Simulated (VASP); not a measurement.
# Lattice of CuO (Tenorite) across functionals and dispersion corrections, part 2 of 4

Aim: relax CuO (Tenorite) at several levels and hold each cell against experiment. LASPH is on for some levels and off for others; the table marks which. The start is a cell from a database of measured crystal structures.

VASP 6.6.1, plane waves and PAW; the level of theory is named at each step.

Still holding for the runs below: This run has no spin polarisation, although Cu can carry a moment. The k-mesh is coarse for a metal. Oxides and halides of Cu are often magnetic insulators, and a metal at this level, without U or exact exchange, may be an artefact.

So far. Step 2 (Relaxation with LDA): It ends with a largest force of 0.006 eV/Å and a pressure of -0.05 GPa. The volume lies +1.5 % from that of the database's start. Against its usual tendency, LDA gives a cell larger than the listed one.

## Step 3: Relaxation with PBEsol

This step: PBEsol, no spin polarisation; plane waves and PAW (Cu, O) (VASP 6.6.1).

PBEsol restores the gradient expansion of exchange and is tuned for the cells of solids.

INCAR

```
SYSTEM = CuO
PREC = Accurate
ENCUT = 560
EDIFF = 1E-06
NELM = 100
ISMEAR = -1
SIGMA = 0.05
LREAL = .FALSE.
ALGO = Normal
GGA = PS
NBANDS = 23
LORBIT = 11
LWAVE = .FALSE.
LCHARG = .FALSE.
KPAR = 4
IBRION = 2
NSW = 60
ISIF = 3
EDIFFG = -0.01
```

POSCAR

```
CuO
1.0
    2.3418500000     -1.7113000000      0.0000000000
    2.3418500000      1.7113000000      0.0000000000
   -0.8500274268      0.0000000000      5.0578693947
Cu O
2 2
Direct
    0.0000000000      0.5000000000      0.0000000000
    0.5000000000      0.0000000000      0.5000000000
    0.5816000000      0.4184000000      0.2500000000
    0.4184000000      0.5816000000      0.7500000000
```

KPOINTS

```
Automatic mesh
0
Gamma
8 8 5
0 0 0
```

Potentials, in the order of the species: Cu and O (PBE family, release 64).

Started as:

```sh
> mpirun -np 4 vasp_std
```

Numbers of over 12 decimals in the logs are rounded to 6 here.

The program printed:

```text
[banner, memory and clock lines left out]
running    4 mpi-ranks, on    1 nodes
 distrk:  each k-point on    1 cores,    4 groups
 distr:  one band on    1 cores,    1 groups

 POSCAR found type information on POSCAR CuO
 POSCAR found :  2 types and       4 ions
 [... a notice as in an earlier step ...]

 LDA part: xc-table for (Slater+PW92), standard interpolation
 POSCAR, INCAR and KPOINTS ok, starting setup
 FFT: planning ... GRIDC
 FFT: planning ... GRID_SOFT
 FFT: planning ... GRID
 WAVECAR not read
 entering main loop
       N       E                     dE             d eps       ncg     rms          rms(c)
DAV:   1     0.302452808656E+03    0.30245E+03   -0.17630E+04  4518   0.249E+03
DAV:   2     0.121014312610E+02   -0.29035E+03   -0.27091E+03  4383   0.428E+02
DAV:   3    -0.260274337968E+02   -0.38129E+02   -0.36066E+02  5670   0.172E+02
DAV:   4    -0.273004182686E+02   -0.12730E+01   -0.12688E+01  5083   0.333E+01
DAV:   5    -0.273215702604E+02   -0.21152E-01   -0.21148E-01  5557   0.377E+00    0.174E+01
DAV:   6    -0.249781780801E+02    0.23434E+01   -0.44398E+01  6226   0.170E+02    0.135E+01
DAV:   7    -0.212514099042E+02    0.37268E+01   -0.10957E+01  5093   0.126E+02    0.266E+00
DAV:   8    -0.213891040277E+02   -0.13769E+00   -0.19800E+00  4551   0.100E+01    0.167E+00
DAV:   9    -0.213475602542E+02    0.41544E-01   -0.76191E-02  7146   0.691E+00    0.454E-01
DAV:  10    -0.213441950431E+02    0.33652E-02   -0.14256E-02  6067   0.162E+00    0.357E-01
DAV:  11    -0.213428951670E+02    0.12999E-02   -0.72657E-03  6609   0.812E-01    0.548E-02
DAV:  12    -0.213429249988E+02   -0.29832E-04   -0.42633E-04  6145   0.267E-01    0.410E-02
DAV:  13    -0.213429310532E+02   -0.60544E-05   -0.39529E-05  6615   0.811E-02    0.499E-03
DAV:  14    -0.213429307830E+02    0.27014E-06   -0.30051E-06  4370   0.187E-02
   1 F= -.21342931E+02 E0= -.21334159E+02  d E =-.213429E+02
 curvature:   0.00 expect dE= 0.000E+00 dE for cont linesearch  0.000E+00
 trial: gam= 0.00000 g(F)=  0.989E-02 g(S)=  0.157E-01 ort = 0.000E+00 (trialstep = 0.100E+01)
 search vector abs. value=  0.256E-01
 bond charge predicted
       N       E                     dE             d eps       ncg     rms          rms(c)
DAV:   1    -0.215035079137E+02   -0.16058E+00   -0.58088E+00  6233   0.361E+01    0.313E+00
DAV:   2    -0.213991619257E+02    0.10435E+00   -0.89068E-01  5672   0.265E+01    0.127E+00
DAV:   3    -0.213651855869E+02    0.33976E-01   -0.14668E-01  6042   0.150E+01    0.807E-01
DAV:   4    -0.213571552523E+02    0.80303E-02   -0.19571E-02  6781   0.356E+00    0.324E-01
DAV:   5    -0.213554055113E+02    0.17497E-02   -0.59088E-03  6964   0.134E+00    0.123E-01
DAV:   6    -0.213551364833E+02    0.26903E-03   -0.84864E-04  6644   0.406E-01    0.270E-02
DAV:   7    -0.213551426487E+02   -0.61654E-05   -0.14429E-04  4818   0.109E-01    0.102E-02
DAV:   8    -0.213551420426E+02    0.60615E-06   -0.40390E-06  4713   0.259E-02
   2 F= -.21355142E+02 E0= -.21346544E+02  d E =-.122113E-01
[... from here on, the cycles between the ionic steps are left out ...]
   3 F= -.21355193E+02 E0= -.21346585E+02  d E =-.122623E-01
   4 F= -.21366310E+02 E0= -.21357766E+02  d E =-.111167E-01
   5 F= -.21376393E+02 E0= -.21367944E+02  d E =-.212003E-01
   6 F= -.21388043E+02 E0= -.21379560E+02  d E =-.116501E-01
   7 F= -.21411656E+02 E0= -.21402646E+02  d E =-.352631E-01
   8 F= -.21415383E+02 E0= -.21406750E+02  d E =-.389894E-01
   9 F= -.21420649E+02 E0= -.21411507E+02  d E =-.442555E-01
  10 F= -.21429631E+02 E0= -.21420579E+02  d E =-.898205E-02
  11 F= -.21440157E+02 E0= -.21431416E+02  d E =-.195084E-01
  12 F= -.21440571E+02 E0= -.21431909E+02  d E =-.199221E-01
  13 F= -.21445765E+02 E0= -.21437117E+02  d E =-.519353E-02
  14 F= -.21453074E+02 E0= -.21444372E+02  d E =-.125034E-01
  15 F= -.21453920E+02 E0= -.21445174E+02  d E =-.845691E-03
  16 F= -.21454592E+02 E0= -.21445787E+02  d E =-.151724E-02
  17 F= -.21454434E+02 E0= -.21445510E+02  d E =-.135923E-02
  18 F= -.21454767E+02 E0= -.21445914E+02  d E =-.169278E-02
  19 F= -.21455337E+02 E0= -.21446453E+02  d E =-.569634E-03
  20 F= -.21456162E+02 E0= -.21447186E+02  d E =-.139520E-02
  21 F= -.21456733E+02 E0= -.21447751E+02  d E =-.570845E-03
  22 F= -.21458195E+02 E0= -.21449198E+02  d E =-.203216E-02
  23 F= -.21460011E+02 E0= -.21450990E+02  d E =-.384872E-02
  24 F= -.21459517E+02 E0= -.21450440E+02  d E =-.335468E-02
  25 F= -.21460427E+02 E0= -.21451391E+02  d E =-.426507E-02
  26 F= -.21460464E+02 E0= -.21451416E+02  d E =-.360629E-04
  27 F= -.21460623E+02 E0= -.21451580E+02  d E =-.195892E-03
  28 F= -.21460755E+02 E0= -.21451725E+02  d E =-.131216E-03
  29 F= -.21460766E+02 E0= -.21451734E+02  d E =-.142563E-03
  30 F= -.21460766E+02 E0= -.21451733E+02  d E =-.142441E-03
  31 F= -.21460837E+02 E0= -.21451812E+02  d E =-.710315E-04
  32 F= -.21460866E+02 E0= -.21451848E+02  d E =-.998491E-04
  33 F= -.21460920E+02 E0= -.21451908E+02  d E =-.542291E-04
  34 F= -.21461046E+02 E0= -.21452048E+02  d E =-.180489E-03
  35 F= -.21461138E+02 E0= -.21452166E+02  d E =-.271970E-03
  36 F= -.21461183E+02 E0= -.21452210E+02  d E =-.452850E-04
 trial-energy change:   -0.000045  1 .order   -0.000044   -0.000051   -0.000036
 step:   2.0171(harm=  2.0171)  dis= 0.00287  next Energy=   -21.461223 (dE=-0.850E-04)
 bond charge predicted
       N       E                     dE             d eps       ncg     rms          rms(c)
DAV:   1    -0.214626495872E+02   -0.14666E-02   -0.10362E-01  4764   0.301E+00    0.304E-01
DAV:   2    -0.214617069658E+02    0.94262E-03   -0.41849E-03  6268   0.156E+00    0.164E-01
DAV:   3    -0.214613828309E+02    0.32413E-03   -0.90199E-04  6002   0.108E+00    0.106E-01
DAV:   4    -0.214611925294E+02    0.19030E-03   -0.33106E-04  6098   0.598E-01    0.148E-02
DAV:   5    -0.214611949404E+02   -0.24111E-05   -0.74650E-05  4867   0.851E-02    0.718E-03
DAV:   6    -0.214611944507E+02    0.48973E-06   -0.88821E-07  3247   0.218E-02
  37 F= -.21461194E+02 E0= -.21452219E+02  d E =-.568453E-04
 curvature:  -4.82 expect dE=-0.489E-04 dE for cont linesearch -0.111E-04
 trial: gam= 0.00000 g(F)=  0.213E-05 g(S)=  0.801E-05 ort =-0.304E-04 (trialstep = 0.891E+00)
 search vector abs. value=  0.101E-04
 reached required accuracy - stopping structural energy minimisation
```

Wall time 2.9 min (4 MPI ranks of Intel Xeon 6975P-C (Granite Rapids), shared host); peak memory 0.88 GiB.

Parts of OUTCAR (step 3):

```text
 Found     93 irreducible k-points:

   NELECT =      34.0000    total number of electrons

 E-fermi :   5.1876

 k-point     1 :       0.0000    0.0000    0.0000
  band No.  band energies     occupation
    ...
     12       2.6790      2.00000
     13       2.7394      2.00000
     14       2.7447      2.00000
     15       2.8196      2.00000
     16       3.2354      2.00000
     17       5.8085      0.00001
     18       5.9966      0.00000
     19       6.6751      0.00000
     20      11.2613      0.00000
     21      12.6227      0.00000
    ...

 k-point     2 :       0.1250   -0.0000    0.0000
  band No.  band energies     occupation
    ...
     12       2.7034      2.00000
     13       2.7263      2.00000
     14       2.9364      2.00000
     15       2.9623      2.00000
     16       3.2780      2.00000
     17       5.6231      0.00033
     18       5.9019      0.00000
     19       7.1853      0.00000
     20      11.8407      0.00000
     21      12.1637      0.00000
    ...

  Total        0.0043796     -0.0020871     -0.0127446      0.0000000      0.0000000     -0.0154690
  in kB        0.1647027     -0.0784898     -0.4792846      0.0000000      0.0000000     -0.5817399
  external PRESSURE =      -0.1310239 kB  Pullay stress =       0.0000000 kB

  energy-cutoff  :      560.00
  volume of cell :       42.60
      direct lattice vectors                 reciprocal lattice vectors
     2.115735969 -1.964388472  0.157353341     0.234903570 -0.254532139  0.019103933
     2.115735969  1.964388472  0.157353341     0.234903570  0.254532139  0.019103933
    -0.414322186  0.000000000  5.094540544    -0.014510773  0.000000000  0.195108441

 POSITION                                       TOTAL-FORCE (eV/Angst)
 -----------------------------------------------------------------------------------
      1.05787      0.98219      0.07868        -0.000000      0.000000      0.000000
      0.85071     -0.98219      2.62595        -0.000000      0.000000      0.000000
      2.01216     -0.00887      1.43099         0.000000      0.004699     -0.000000
      1.80499      0.00887      3.97826         0.000000     -0.004699      0.000000
 -----------------------------------------------------------------------------------
    total drift:                                0.000000     -0.000000     -0.000000

  FREE ENERGIE OF THE ION-ELECTRON SYSTEM (eV)
  ---------------------------------------------------
  free  energy   TOTEN  =       -21.4611944507 eV

  energy  without entropy=      -21.4432434055  energy(sigma->0) =      -21.45221893

 total charge
# of ion       s       p       d       tot
------------------------------------------
    1        0.408   0.422   9.129   9.959
    2        0.408   0.422   9.129   9.959
    3        1.574   3.377   0.000   4.951
    4        1.574   3.377   0.000   4.951
--------------------------------------------------
tot          3.964   7.598  18.258  29.820

[... 9 parts as in an earlier step ...]

[... 5 further parts left out ...]
```

LASPH is off, so gradient terms of the non-spherical density inside the spheres are left out; for open d or f shells this can shift gaps and moments. The PAW data sets were made with PBE, which is usual practice but a small mismatch for other functionals.

The steps of the relaxation (22 of 37):

```csv
step,energy less that of the first step (eV),largest force (eV/Å),pressure (GPa),volume (Å³)
1,0.0000,0.3202,-1.97,40.54
3,-0.0123,0.1755,1.86,39.86
4,-0.0234,0.1050,1.33,40.17
6,-0.0451,0.0036,-0.25,41.11
8,-0.0725,0.2188,-5.05,43.83
10,-0.0867,0.1341,-2.12,42.63
11,-0.0972,0.1217,0.43,42.27
13,-0.1028,0.1033,0.85,42.29
15,-0.1110,0.0364,0.10,42.49
16,-0.1117,0.0305,0.51,42.38
18,-0.1118,0.0262,0.75,42.28
20,-0.1132,0.0365,-0.19,42.46
22,-0.1153,0.0328,0.01,42.48
23,-0.1171,0.0357,0.13,42.48
25,-0.1175,0.0352,0.27,42.49
27,-0.1177,0.0232,-0.19,42.60
28,-0.1178,0.0089,-0.03,42.57
30,-0.1178,0.0016,0.07,42.58
32,-0.1179,0.0091,-0.23,42.64
34,-0.1181,0.0079,-0.13,42.61
35,-0.1182,0.0069,0.10,42.56
37,-0.1183,0.0047,-0.01,42.60
```

| cell as run | before | after | change |
| --- | --- | --- | --- |
| a (Å) | 2.900 | 2.891 | -0.3 % |
| b (Å) | 2.900 | 2.891 | -0.3 % |
| c (Å) | 5.129 | 5.111 | -0.3 % |
| α (°) | 97.69 | 90.29 | -7.6 % |
| β (°) | 97.69 | 90.29 | -7.6 % |
| γ (°) | 72.31 | 85.59 | +18.4 % |
| volume (Å³/atom) | 10.13 | 10.65 | +5.1 % |

The atoms that moved most (Å, as changes of fractional coordinates times the final cell):

```
atom     dx      dy     dz  length
  O4  0.000  -0.312  0.000   0.312
  O3  0.000   0.312  0.000   0.312
```

Final coordinates:

```cif
data_structure
_symmetry_space_group_name_H-M 'P 1'
_symmetry_Int_Tables_number 1
_cell_length_a 2.8914
_cell_length_b 2.8914
_cell_length_c 5.1114
_cell_angle_alpha 90.291
_cell_angle_beta 90.291
_cell_angle_gamma 85.594
_cell_volume 42.60
loop_
_atom_site_label
_atom_site_type_symbol
_atom_site_fract_x
_atom_site_fract_y
_atom_site_fract_z
_atom_site_occupancy
Cu1 Cu 0.00000 0.50000 0.00000 1
Cu2 Cu 0.50000 0.00000 0.50000 1
O3 O 0.50226 0.49774 0.25000 1
O4 O 0.49774 0.50226 0.75000 1
```

Numbers from this step:

| Quantity | Value |
| --- | --- |
| free energy (TOTEN) | -21.46 eV |
| energy at zero smearing | -21.45 eV |
| Fermi energy | 5.188 eV |
| pressure | -0.01310 GPa |
| SCF cycles over all ionic steps | 271 |

It ends at 10.65 Å³/atom, +5.1 % from the start, with -0.01 GPa left.

## Step 4: Relaxation with PBE

This step: PBE, no spin polarisation; plane waves and PAW (Cu, O) (VASP 6.6.1).

PBE, the usual starting point, adds the gradient of the density.

INCAR: that of step 3 with these lines changed.

```diff
@@ -9,3 +9,3 @@
 ALGO = Normal
-GGA = PS
+GGA = PE
 NBANDS = 23
```

POSCAR is that of step 3.

KPOINTS is that of step 3.

Started as:

```sh
> mpirun -np 4 vasp_std
```

The program printed:

```text
[banner, memory and clock lines left out]
running    4 mpi-ranks, on    1 nodes
[...]
LDA part: xc-table for (Slater+PW92), standard interpolation
 POSCAR, INCAR and KPOINTS ok, starting setup
[...]
entering main loop
       N       E                     dE             d eps       ncg     rms          rms(c)
DAV:   1     0.306036472006E+03    0.30604E+03   -0.17680E+04  4518   0.249E+03
DAV:   2     0.142124039477E+02   -0.29182E+03   -0.27209E+03  4383   0.430E+02
DAV:   3    -0.243755673928E+02   -0.38588E+02   -0.36526E+02  5706   0.174E+02
DAV:   4    -0.256334216663E+02   -0.12579E+01   -0.12542E+01  5034   0.331E+01
[...]
DAV:  13    -0.195161294452E+02   -0.32819E-04   -0.38883E-05  6311   0.656E-02    0.790E-03
DAV:  14    -0.195161282000E+02    0.12451E-05   -0.59267E-07  3708   0.361E-02    0.383E-03
DAV:  15    -0.195161282220E+02   -0.21992E-07   -0.17883E-06  3164   0.138E-02
   1 F= -.19516128E+02 E0= -.19507369E+02  d E =-.195161E+02
[... from here on, the cycles between the ionic steps are left out ...]
   2 F= -.19546258E+02 E0= -.19537332E+02  d E =-.301300E-01
   3 F= -.19552279E+02 E0= -.19543415E+02  d E =-.361512E-01
   5 F= -.19595038E+02 E0= -.19586479E+02  d E =-.427585E-01
   7 F= -.19598571E+02 E0= -.19590098E+02  d E =-.462919E-01
   9 F= -.19636298E+02 E0= -.19627270E+02  d E =-.377268E-01
  11 F= -.19647212E+02 E0= -.19638232E+02  d E =-.486409E-01
  13 F= -.19678903E+02 E0= -.19670217E+02  d E =-.316903E-01
  15 F= -.19681228E+02 E0= -.19672628E+02  d E =-.340156E-01
  17 F= -.19689198E+02 E0= -.19680393E+02  d E =-.797024E-02
  19 F= -.19690551E+02 E0= -.19681699E+02  d E =-.134112E-02
  21 F= -.19691607E+02 E0= -.19682649E+02  d E =-.239686E-02
  23 F= -.19693107E+02 E0= -.19684062E+02  d E =-.149969E-02
  25 F= -.19693207E+02 E0= -.19684136E+02  d E =-.159972E-02
  27 F= -.19695713E+02 E0= -.19686625E+02  d E =-.250604E-02
  29 F= -.19696840E+02 E0= -.19687731E+02  d E =-.363334E-02
  31 F= -.19696890E+02 E0= -.19687783E+02  d E =-.493010E-04
  32 F= -.19696940E+02 E0= -.19687846E+02  d E =-.504887E-04
 trial-energy change:   -0.000050  1 .order   -0.000048   -0.000066   -0.000031
 step:   1.8032(harm=  1.8032)  dis= 0.00319  next Energy=   -19.696952 (dE=-0.621E-04)
 reached required accuracy - stopping structural energy minimisation
```

Run time: 2.8 min. Hardware: 4 MPI ranks; peak memory 0.88 GiB; 11 min of CPU time.

Parts of OUTCAR (step 4):

```text
  Total       -0.0146372      0.0397041      0.0123742      0.0000000      0.0000000      0.0036991
  in kB       -0.5254806      1.4253962      0.4442402      0.0000000      0.0000000      0.1327987
  external PRESSURE =       0.4480519 kB  Pullay stress =       0.0000000 kB

 POSITION                                       TOTAL-FORCE (eV/Angst)
 -----------------------------------------------------------------------------------
      1.08533      0.99174      0.07698         0.000000      0.000000      0.000000
      3.03032      0.99174      2.80631         0.000000      0.000000      0.000000
      2.05782     -0.02073      1.44165        -0.000000      0.007751      0.000000
      1.83216      0.02073      4.01702        -0.000000     -0.007751     -0.000000
 -----------------------------------------------------------------------------------
    total drift:                                0.000000      0.000000     -0.000000

  FREE ENERGIE OF THE ION-ELECTRON SYSTEM (eV)
  ---------------------------------------------------
  free  energy   TOTEN  =       -19.6969400484 eV

  energy  without entropy=      -19.6787526179  energy(sigma->0) =      -19.68784633

[... 2 parts as in an earlier step ...]

[... 2 further parts left out ...]
[key lines of the parts left out:]
E-fermi :   4.7501
```

After so large a change of volume the plane waves of the start cell no longer fit, so the final stress carries a basis-set error.

Step by step (22 of 32):

```csv
step,energy less that of the first step (eV),largest force (eV/Å),pressure (GPa),volume (Å³)
1,0.0000,0.2175,6.52,40.54
2,-0.0301,0.3227,-3.14,43.01
4,-0.0509,0.2399,-0.39,42.43
5,-0.0789,0.0626,0.13,42.92
7,-0.0824,0.0455,0.84,43.14
8,-0.0943,0.0239,0.19,43.48
10,-0.1264,0.0751,-5.07,46.32
11,-0.1311,0.0518,-3.10,45.30
13,-0.1628,0.0532,0.06,44.60
14,-0.1492,0.1117,4.33,43.57
16,-0.1718,0.0747,0.39,44.54
17,-0.1731,0.0819,-0.36,44.73
19,-0.1744,0.0614,-0.04,44.61
20,-0.1754,0.0305,0.43,44.45
22,-0.1766,0.0175,-0.07,44.55
23,-0.1770,0.0148,-0.36,44.64
25,-0.1771,0.0108,-0.52,44.70
26,-0.1778,0.0115,-0.55,44.69
28,-0.1807,0.0149,0.17,44.55
29,-0.1807,0.0138,0.20,44.57
31,-0.1808,0.0127,-0.11,44.63
32,-0.1808,0.0078,0.04,44.63
```

```csv
cell as run,before,after,change
a (Å),2.900,2.944,+1.5 %
b (Å),2.900,2.944,+1.5 %
c (Å),5.129,5.170,+0.8 %
α (°),97.69,90.70,-7.2 %
β (°),97.69,90.70,-7.2 %
γ (°),72.31,84.70,+17.1 %
volume (Å³/atom),10.13,11.16,+10.1 %
```

The atoms that moved most (Å, as changes of fractional coordinates times the final cell):

| atom | dx | dy | dz | length |
| --- | --- | --- | --- | --- |
| O4 | 0.000 | -0.303 | 0.000 | 0.303 |
| O3 | 0.000 | 0.303 | 0.000 | 0.303 |

Final coordinates:

```cif
data_structure
_symmetry_space_group_name_H-M 'P 1'
_symmetry_Int_Tables_number 1
_cell_length_a 2.9444
_cell_length_b 2.9444
_cell_length_c 5.1705
_cell_angle_alpha 90.702
_cell_angle_beta 90.702
_cell_angle_gamma 84.697
_cell_volume 44.63
loop_
_atom_site_label
_atom_site_type_symbol
_atom_site_fract_x
_atom_site_fract_y
_atom_site_fract_z
_atom_site_occupancy
Cu1 Cu 0.00000 0.50000 0.00000 1
Cu2 Cu 0.50000 0.00000 0.50000 1
O3 O 0.50522 0.49478 0.25000 1
O4 O 0.49478 0.50522 0.75000 1
```

It ends at 11.16 Å³/atom, +10.1 % from the start, with 0.04 GPa left.

(Continued in part 3 of 4.)

[Lines on the potential files, build, host, timing and source positions are cut from VASP's logs without a mark.]

[Logs are printed without paths, hosts, clocks, repeated set-up lines and the standing remarks that a program may print on its own settings, such as how far it seeks lower states.]

[Hosts, paths, dates, database ids (printed as entryN), source tags and the programs' standing remarks are cut or masked in the printed files.]

[A measured line is paired with the nearest computed mode of its activity, which favours agreement.]

[In band tables of VASP the shares of atoms and orbitals are scaled to a sum of 1 inside the atoms' spheres.]
